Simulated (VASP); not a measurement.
# CaFe2As2 (I4/mmm) in VASP: notebook

Runs on CaFe2As2. Level: PBEsol. Tasks: single point, relaxation of shape and atoms at fixed volume.

All numbers are computed with VASP 6.6.1; they aren't measurements. Logs are shortened: lines on timing, memory, paths and dates and some standing lists are left out, and cuts for length are marked.

**1. The cell of the first run**

Symmetry: I4/mmm, No. 139, tetragonal system. Conventional cell: a = 3.973 Å, b = 3.973 Å, c = 10.574 Å, α = 90.00°, β = 90.00°, γ = 90.00°. Within 4.2 Å of Ca (site symmetry 4/mmm) lie 10 As at 3.18 to 3.80 Å and 8 Fe at 3.31 Å and 4 Ca at 3.97 Å. Fe (site symmetry -4m2) has 4 As at 2.30 Å and 4 Fe at 2.81 Å within 3.0 Å. Within 3.0 Å of As (site symmetry 4mm) lie 4 Fe at 2.30 Å and 1 As at 2.98 Å.

**2. Single point, PBEsol (16.69 Å³/atom)**

The input, INCAR:

```
SYSTEM = CaFe2As2
  PREC = Accurate
  ENCUT = 690
  EDIFF = 1E-6
  ISMEAR = 0
  SIGMA = 0.1
  LREAL = .False.
  LASPH = .True.
  NELM = 120
  ALGO = Normal
  ISIF = 2
  LWAVE = .False.
  LCHARG = .False.
  GGA = PS
  NBANDS = 44
  GGA_COMPAT = .False.
```

The input, KPOINTS:

```
Automatic mesh
0
Gamma
  10 10 10
  0 0 0
```

The input, POSCAR:

```
CaFe2As2
1.0
    0.0000000000      2.8091411882      5.2868714555
    2.8091411882      0.0000000000      5.2868714555
    2.8091411882      2.8091411882      0.0000000000
Ca Fe As
1 2 2
Direct
    0.5000000000      0.5000000000      0.5000000000
    0.2500000000      0.2500000000      0.2500000000
    0.7500000000      0.7500000000      0.7500000000
    0.8592020067      0.8592020067      0.1407979933
    0.1407979933      0.1407979933      0.8592020067
```

Potentials or basis: VASP PAW PBE potentials, release 64 (Ca_sv, Fe_sv, As_d).

Launch:

```console
> cat potpaw_PBE.64/Ca_sv/POTCAR potpaw_PBE.64/Fe_sv/POTCAR potpaw_PBE.64/As_d/POTCAR > POTCAR
> mpirun -np 1 vasp_std > vasp.out
```

OUTCAR:

```text
SYSTEM = CaFe2As2
   PREC = Accurate
   ENCUT = 690
   EDIFF = 1E-6
   ISMEAR = 0
   LREAL = .False.
   LASPH = .True.
   NELM = 120
   ISIF = 2
   GGA = PS

 ion  position               nearest neighbor table
   1  0.500  0.500  0.500-
   2  0.250  0.250  0.250-   5 2.30   5 2.30   4 2.30   4 2.30
   3  0.750  0.750  0.750-   4 2.30   4 2.30   5 2.30   5 2.30
   4  0.859  0.859  0.141-   3 2.30   3 2.30   2 2.30   2 2.30
   5  0.141  0.141  0.859-   2 2.30   2 2.30   3 2.30   3 2.30

  LATTYP: Found a body centered tetragonal cell.
 ALAT       =     3.9727255670
 C/A-ratio  =     2.6615840266

  Lattice vectors:

 A1 = (  -2.8091411882,   0.0000000000,   5.2868714555)
 A2 = (   2.8091411882,   0.0000000000,   5.2868714555)
 A3 = (   0.0000000000,   2.8091411882,  -5.2868714555)

Analysis of symmetry for initial positions (statically):
=====================================================================
 Subroutine PRICEL returns:
 Original cell was already a primitive cell.

 Routine SETGRP: Setting up the symmetry group for a
 body centered tetragonal supercell.

 Subroutine GETGRP returns: Found 16 space group operations
 (whereof 16 operations were pure point group operations)
 out of a pool of 16 trial point group operations.

The static configuration has the point symmetry D_4h.

Analysis of symmetry for dynamics (positions and initial velocities):
=====================================================================
 Subroutine PRICEL returns:
 Original cell was already a primitive cell.

 Routine SETGRP: Setting up the symmetry group for a
 body centered tetragonal supercell.

 Subroutine GETGRP returns: Found 16 space group operations
 (whereof 16 operations were pure point group operations)
 out of a pool of 16 trial point group operations.

The dynamic configuration has the point symmetry D_4h.

 Subroutine INISYM returns: Found 16 space group operations
 (whereof 16 operations are pure point group operations),
 and found     1 'primitive' translations

----------------------------------------------------------------------------------------

                                     Primitive cell

  volume of cell :      83.4403

  direct lattice vectors                    reciprocal lattice vectors
     0.000000000  2.809141188  5.286871456    -0.177990342  0.177990342  0.094573890
     2.809141188  0.000000000  5.286871456     0.177990342 -0.177990342  0.094573890
     2.809141188  2.809141188  0.000000000     0.177990342  0.177990342 -0.094573890

  length of vectors
     5.986842574  5.986842574  3.972725567     0.268896531  0.268896531  0.268896531

  position of ions in fractional coordinates (direct lattice)
     0.500000000  0.500000000  0.500000000
     0.250000000  0.250000000  0.250000000
     0.750000000  0.750000000  0.750000000
     0.859202007  0.859202007  0.140797993
     0.140797993  0.140797993  0.859202007

  ion indices of the primitive-cell ions
   primitive index   ion index
                 1           1
                 2           2
                 3           3
                 4           4
                 5           5

----------------------------------------------------------------------------------------

 KPOINTS: Automatic mesh

Automatic generation of k-mesh.
 Grid dimensions read from file:
 generate k-points for:   10   10   10

 Generating k-lattice:

  Cartesian coordinates                     Fractional coordinates (reciprocal lattice)
    -0.017799034  0.017799034  0.009457389     0.100000000  0.000000000  0.000000000
     0.017799034 -0.017799034  0.009457389     0.000000000  0.100000000  0.000000000
     0.017799034  0.017799034 -0.009457389    -0.000000000 -0.000000000  0.100000000

  Length of vectors
     0.026889653  0.026889653  0.026889653

  Shift w.r.t. Gamma in fractional coordinates (k-lattice)
     0.000000000  0.000000000  0.000000000

 Subroutine IBZKPT returns following result:
 ===========================================

 Found    102 irreducible k-points:

 Following reciprocal coordinates:
            Coordinates               Weight
  0.000000  0.000000  0.000000      1.000000
  0.100000 -0.000000  0.000000      8.000000
  0.200000 -0.000000  0.000000      8.000000
  0.300000 -0.000000  0.000000      8.000000
  0.400000  0.000000  0.000000      8.000000
  0.500000 -0.000000  0.000000      4.000000
[... 16 lines left out ...]
  0.300000  0.300000  0.000000      2.000000
  0.400000  0.300000  0.000000      8.000000
 [... further k-points ...]
   k-points           NKPTS =    102   k-points in BZ     NKDIM =    102   number of bands    NBANDS=     44
   number of dos      NEDOS =    301   number of ions     NIONS =      5
   total plane-waves  NPLWV = 104976
   dimension x,y,z NGX =    54 NGY =   54 NGZ =   36
   dimension x,y,z NGXF=   108 NGYF=  108 NGZF=   72
   ions per type =               1   2   2
   NGX,Y,Z   is equivalent  to a cutoff of  15.00, 15.00, 15.06 a.u.
   NGXF,Y,Z  is equivalent  to a cutoff of  29.99, 29.99, 30.13 a.u.
 SYSTEM =  CaFe2As2
   PREC   = accura    normal or accurate (medium, high low for compatibility)
   ISTART =      0    job   : 0-new  1-cont  2-samecut
   ICHARG =      2    charge: 1-file 2-atom 10-const
   ISPIN  =      1    spin polarized calculation?
   LNONCOLLINEAR =      F non collinear calculations
   LSORBIT =      F    spin-orbit coupling
   LASPH  =      T    aspherical Exc in radial PAW
   ENCUT  =  690.0 eV  50.71 Ry    7.12 a.u.  12.82 12.82  8.51*2*pi/ulx,y,z
   NELM   =    120;   NELMIN=  2; NELMDL= -5     # of ELM steps
   EDIFF  = 0.1E-05   stopping-criterion for ELM
   LREAL  =      F    real-space projection
   EDIFFG = 0.1E-04   stopping-criterion for IOM
   NSW    =      0    number of steps for IOM
   IBRION =     -1    ionic relax: 0-MD 1-quasi-New 2-CG
   NFREE  =      0    steps in history (QN), initial steepest desc. (CG)
   ISIF   =      2    stress and relaxation
   ISYM   =      2    0-nonsym 1-usesym 2-fastsym
   POTIM  = 0.5000    time-step for ionic-motion
   TEBEG  =    0.0;   TEEND  =   0.0 temperature during run
   PSTRESS=    0.0 pullay stress
   NELECT =      72.0000    total number of electrons
   NUPDOWN=      -1.0000    fix difference up-down
   EMIN   =  10.00;   EMAX   =-10.00  energy-range for DOS
   EFERMI =   0.00;   METHOD = LEGACY
   ISMEAR =     0;   SIGMA  =   0.10  broadening in eV -4-tet -1-fermi 0-gaus
   EFERMI_NEDOS =   21; number of points for ismear=-14 and -15
   IALGO  =     38    algorithm
   IMIX   =      4    mixing-type and parameters
     AMIX     =   0.40;   BMIX     =  1.00
     AMIX_MAG =   1.60;   BMIX_MAG =  1.00
  volume/ion in A,a.u.               =      16.69       112.62
  Fermi-wavevector in a.u.,A,eV,Ry     =   1.558573  2.945275 33.050572  2.429149
  Thomas-Fermi vector in A             =   2.662057
   LORBIT       =      0    0 simple, 1 ext, 2 COOP (PROOUT), +10 PAW based schemes
   GGA     = PS    functional components
   LHFCALC =     F    Hartree Fock is set to
   AEXX    =    0.0000 exact exchange contribution
   IVDW    =     0    specifies the selected vdW correction
   LEPSILON=     F    determine dielectric tensor
   LRPA    =     F    only Hartree local field effects (RPA)
 non-spin polarized calculation
 Gauss-broadening in eV      SIGMA  =   0.10
  energy-cutoff  :      690.00
  volume of cell :       83.44
 maximum number of plane-waves:      3460
 NGX is ok and might be reduce to    54
   NGX = 25   NGY = 25   NGZ = 17

 number of electron      72.0000022 magnetization

 Free energy of the ion-electron system (eV)
  ---------------------------------------------------
  ext. energy  EPLUGINS =         0.00000000
  ---------------------------------------------------
  free energy    TOTEN  =       -33.39339891 eV

  energy without entropy =      -33.38168945  energy(sigma->0) =      -33.38754418

 E-fermi :   6.6181     XC(G=0): -11.6970

 val. band max:        6.6153639513   @ k =   0.4000   0.1000   0.3000
 cond. band min:       6.6205273130   @ k =  -0.2000   0.3000   0.2000
 fundamental gap:      0.0051633617
 Fermi energy:         6.6180980960

 k-point     1 :       0.0000    0.0000    0.0000
  band No.  band energies     occupation
      1     -79.6605      2.00000
      2     -79.6467      2.00000
      3     -46.0061      2.00000
      4     -46.0061      2.00000
      5     -45.9325      2.00000
      6     -45.9325      2.00000
[... 36 lines left out ...]
     43      10.9789      0.00000
     44      11.3215      0.00000

 k-point     2 :       0.1000   -0.0000    0.0000
  band No.  band energies     occupation
      1     -79.6601      2.00000
      2     -79.6471      2.00000
      3     -46.0045      2.00000
      4     -46.0043      2.00000
      5     -45.9345      2.00000
      6     -45.9343      2.00000
[... 36 lines left out ...]
     43      10.6865      0.00000
     44      11.1359      0.00000

 k-point     3 :       0.2000   -0.0000    0.0000
  band No.  band energies     occupation
      1     -79.6591      2.00000
      2     -79.6480      2.00000
      3     -45.9997      2.00000
      4     -45.9991      2.00000
      5     -45.9401      2.00000
      6     -45.9396      2.00000
[... 36 lines left out ...]
     43      10.9404      0.00000
     44      11.2037      0.00000

 k-point     4 :       0.3000   -0.0000    0.0000
  band No.  band energies     occupation
      1     -79.6576      2.00000
      2     -79.6495      2.00000
      3     -45.9920      2.00000
      4     -45.9910      2.00000
      5     -45.9487      2.00000
      6     -45.9477      2.00000
[... 882 lines left out ...]
     43      10.3288      0.00000
     44      10.8872      0.00000

 k-point    23 :       0.3000    0.3000    0.0000
  band No.  band energies     occupation
      1     -79.6604      2.00000
      2     -79.6467      2.00000
      3     -46.0061      2.00000
      4     -46.0061      2.00000
      5     -45.9325      2.00000
      6     -45.9325      2.00000
[... 36 lines left out ...]
     43      10.3920      0.00000
     44      11.2611      0.00000

 k-point    24 :       0.4000    0.3000    0.0000
  band No.  band energies     occupation
      1     -79.6601      2.00000
      2     -79.6471      2.00000
      3     -46.0045      2.00000
      4     -46.0043      2.00000
      5     -45.9344      2.00000
      6     -45.9343      2.00000
[... 36 lines left out ...]
     43      10.4068      0.00000
     44      10.6379      0.00000

 [... further k-points ...]

------------------------ aborting loop because EDIFF is reached ----------------------------------------

  FORCE on cell =-STRESS in cart. coord.  units (eV):
  Direction    XX          YY          ZZ          XY          YZ          ZX
  --------------------------------------------------------------------------------------
  -------------------------------------------------------------------------------------
  Total       -2.6580722     -2.6580722     -2.5641630      0.0000000      0.0000000     -0.0000000
  in kB      -51.0389190    -51.0389190    -49.2357249      0.0000000      0.0000000     -0.0000000
  external PRESSURE =     -50.4378543 kB  Pullay stress =       0.0000000 kB

 VOLUME and BASIS-vectors are now :
 -----------------------------------------------------------------------------
  energy-cutoff  :      690.00
  volume of cell :       83.44
      direct lattice vectors                 reciprocal lattice vectors
     0.000000000  2.809141188  5.286871456    -0.177990342  0.177990342  0.094573890
     2.809141188  0.000000000  5.286871456     0.177990342 -0.177990342  0.094573890
     2.809141188  2.809141188  0.000000000     0.177990342  0.177990342 -0.094573890

 POSITION                                       TOTAL-FORCE (eV/Angst)
 -----------------------------------------------------------------------------------
      2.80914      2.80914      5.28687         0.000000     -0.000000     -0.000000
      1.40457      1.40457      2.64344        -0.000000     -0.000000     -0.000000
      4.21371      4.21371      7.93031         0.000000      0.000000     -0.000000
      2.80914      2.80914      9.08498         0.000000      0.000000     -0.023118
      2.80914      2.80914      1.48876         0.000000      0.000000      0.023118
 -----------------------------------------------------------------------------------
    total drift:                                0.000000     -0.000000      0.000000

  FREE ENERGIE OF THE ION-ELECTRON SYSTEM (eV)
  ---------------------------------------------------
  free  energy   TOTEN  =       -33.3933989106 eV

  energy  without entropy=      -33.3816894485  energy(sigma->0) =      -33.38754418
```

Run time: 15 min. Hardware: 1 thread of Intel Xeon Platinum 8259CL at 2.50GHz (Skylake/Cascade Lake), shared host; peak memory 0.68 GiB.

Results:

| Quantity | Value |
| --- | --- |
| Free energy | -33.3934 eV |
| Pressure | -5.0 GPa |
| Largest force | 0.023 eV/Å |
| Band gap on the k mesh | zero (bands 36 and 37 overlap by 1.09 eV) |

Forces on the atoms (eV/Å):
```
Ca   0.000  0.000  0.000
Fe   0.000  0.000  0.000
Fe   0.000  0.000  0.000
As   0.000  0.000 -0.023
As   0.000  0.000  0.023
```

Stress tensor (GPa, compression positive):
```
-5.10  0.00  0.00
 0.00 -5.10  0.00
 0.00  0.00 -4.92
```

Caveat: the cell stands under tension; the PAW data sets were made with another functional, which shifts forces and pressure a little; the run has no spin polarisation. Spin polarisation is off, so any magnetic state and its effect on volume and gap are missing.

**3. Relaxation of shape and atoms at fixed volume, PBEsol (14.80 Å³/atom)**

This run uses another cell than the first one, of 14.80 Å³/atom.

The input, INCAR:

```
ALGO     = Fast           # electronic algorithm
EDIFF    = 1E-6           # SCF threshold, eV
EDIFFG   = -0.01          # ionic threshold
ENCUT    = 600            # plane-wave cutoff, eV
GGA      = PS             # functional
IBRION   = 2              # ionic algorithm
ISIF     = 4              # what is computed and relaxed
ISMEAR   = 0              # smearing method
LASPH    = True           # aspherical terms in the spheres
LCHARG   = False          # write CHGCAR
LREAL    = False          # projectors in reciprocal space
LWAVE    = False          # write WAVECAR
NELM     = 60             # most SCF steps
NSW      = 50             # ionic steps
PREC     = Accurate       # precision mode
SIGMA    = 0.1            # smearing width, eV
```

The input, KPOINTS:

```
k-points
0
Gamma
  10 10 10
```

The input, POSCAR:

```
CaFe2As2
1.0
    0.0000000000      2.7316130228      4.9582687187
    2.7316096598      0.0000000000      4.9582687187
    2.7316096598      2.7316130228      0.0000000000
Ca Fe As
1 2 2
Direct
    0.5000000000      0.5000000000      0.5000000000
    0.2500000000      0.2500000000      0.2500000000
    0.7500000000      0.7500000000      0.7500000000
    0.8650121209      0.8650121209      0.1349878791
    0.1349878791      0.1349878791      0.8650121209
```

Potentials or basis: VASP PAW PBE potentials, release 64 (Ca_sv, Fe, As).

Launch:

```console
> cat potpaw_PBE.64/Ca_sv/POTCAR potpaw_PBE.64/Fe/POTCAR potpaw_PBE.64/As/POTCAR > POTCAR
> mpirun -np 1 vasp_std > vasp.out
```

Wall time 12 min (1 thread of Intel Xeon Platinum 8488C (Sapphire Rapids), shared host); peak memory 0.43 GiB.

It converged, with:

| Property | Result |
| --- | --- |
| Free energy | -33.1075 eV |
| Energy gained by relaxing | 1.7 meV/atom |
| Ionic steps | 4 |
| Pressure after relaxing | 8.1 GPa |
| Largest force after relaxing | 0.007 eV/Å |
| Band gap on the k mesh | zero (bands 18 and 19 overlap by 1.18 eV) |

Forces on the atoms (eV/Å):
```
Ca   0.000  0.000  0.000
Fe   0.000  0.000  0.000
Fe   0.000  0.000  0.000
As   0.000  0.000 -0.007
As   0.000  0.000  0.007
```

Stress tensor (GPa, compression positive):
```
8.13 0.00 0.00
0.00 8.13 0.00
0.00 0.00 8.01
```

The path:
```tsv
step	energy change (eV)	largest force (eV/Å)	pressure (GPa)	volume (Å³)
1	0.0000	0.3807	9.12	73.99
2	-0.0086	0.0028	8.12	73.99
3	-0.0086	0.0170	8.09	73.99
4	-0.0087	0.0067	8.09	73.99
```

Final structure:
```cif
data_structure
_symmetry_space_group_name_H-M 'P 1'
_symmetry_Int_Tables_number 1
_cell_length_a 5.6419
_cell_length_b 5.6419
_cell_length_c 3.8731
_cell_angle_alpha 69.925
_cell_angle_beta 69.925
_cell_angle_gamma 40.149
_cell_volume 73.99
loop_
_atom_site_label
_atom_site_type_symbol
_atom_site_fract_x
_atom_site_fract_y
_atom_site_fract_z
_atom_site_occupancy
Ca1 Ca 0.50000 0.50000 0.50000 1
Fe1 Fe 0.25000 0.25000 0.25000 1
Fe2 Fe 0.75000 0.75000 0.75000 1
As1 As 0.86690 0.86690 0.13310 1
As2 As 0.13310 0.13310 0.86690 1
```

Levels at points of the mesh, in eV from the Fermi level:
| k point | band 14 | band 15 | band 16 | band 17 | band 18 | band 19 | band 20 | band 21 | band 22 |
| --- | --- | --- | --- | --- | --- | --- | --- | --- | --- |
| (0.00, 0.00, 0.00) | -0.81 | -0.78 | -0.27 | -0.27 | -0.22 | 0.52 | 0.56 | 2.12 | 2.12 |
| (0.50, 0.00, 0.00) | -1.49 | -1.30 | -1.29 | -0.91 | -0.52 | 0.72 | 1.58 | 1.79 | 2.55 |
| (0.50, 0.50, 0.00) | -1.64 | -0.20 | -0.09 | -0.09 | 0.14 | 0.56 | 1.81 | 1.91 | 3.48 |
| (0.50, 0.00, 0.50) | -1.98 | -1.67 | -0.88 | -0.74 | -0.45 | -0.43 | 0.75 | 0.91 | 1.02 |

Caveat: the PAW data sets were made with another functional, which shifts forces and pressure a little; the run has no spin polarisation.

(Continued in part 2 of 2.)
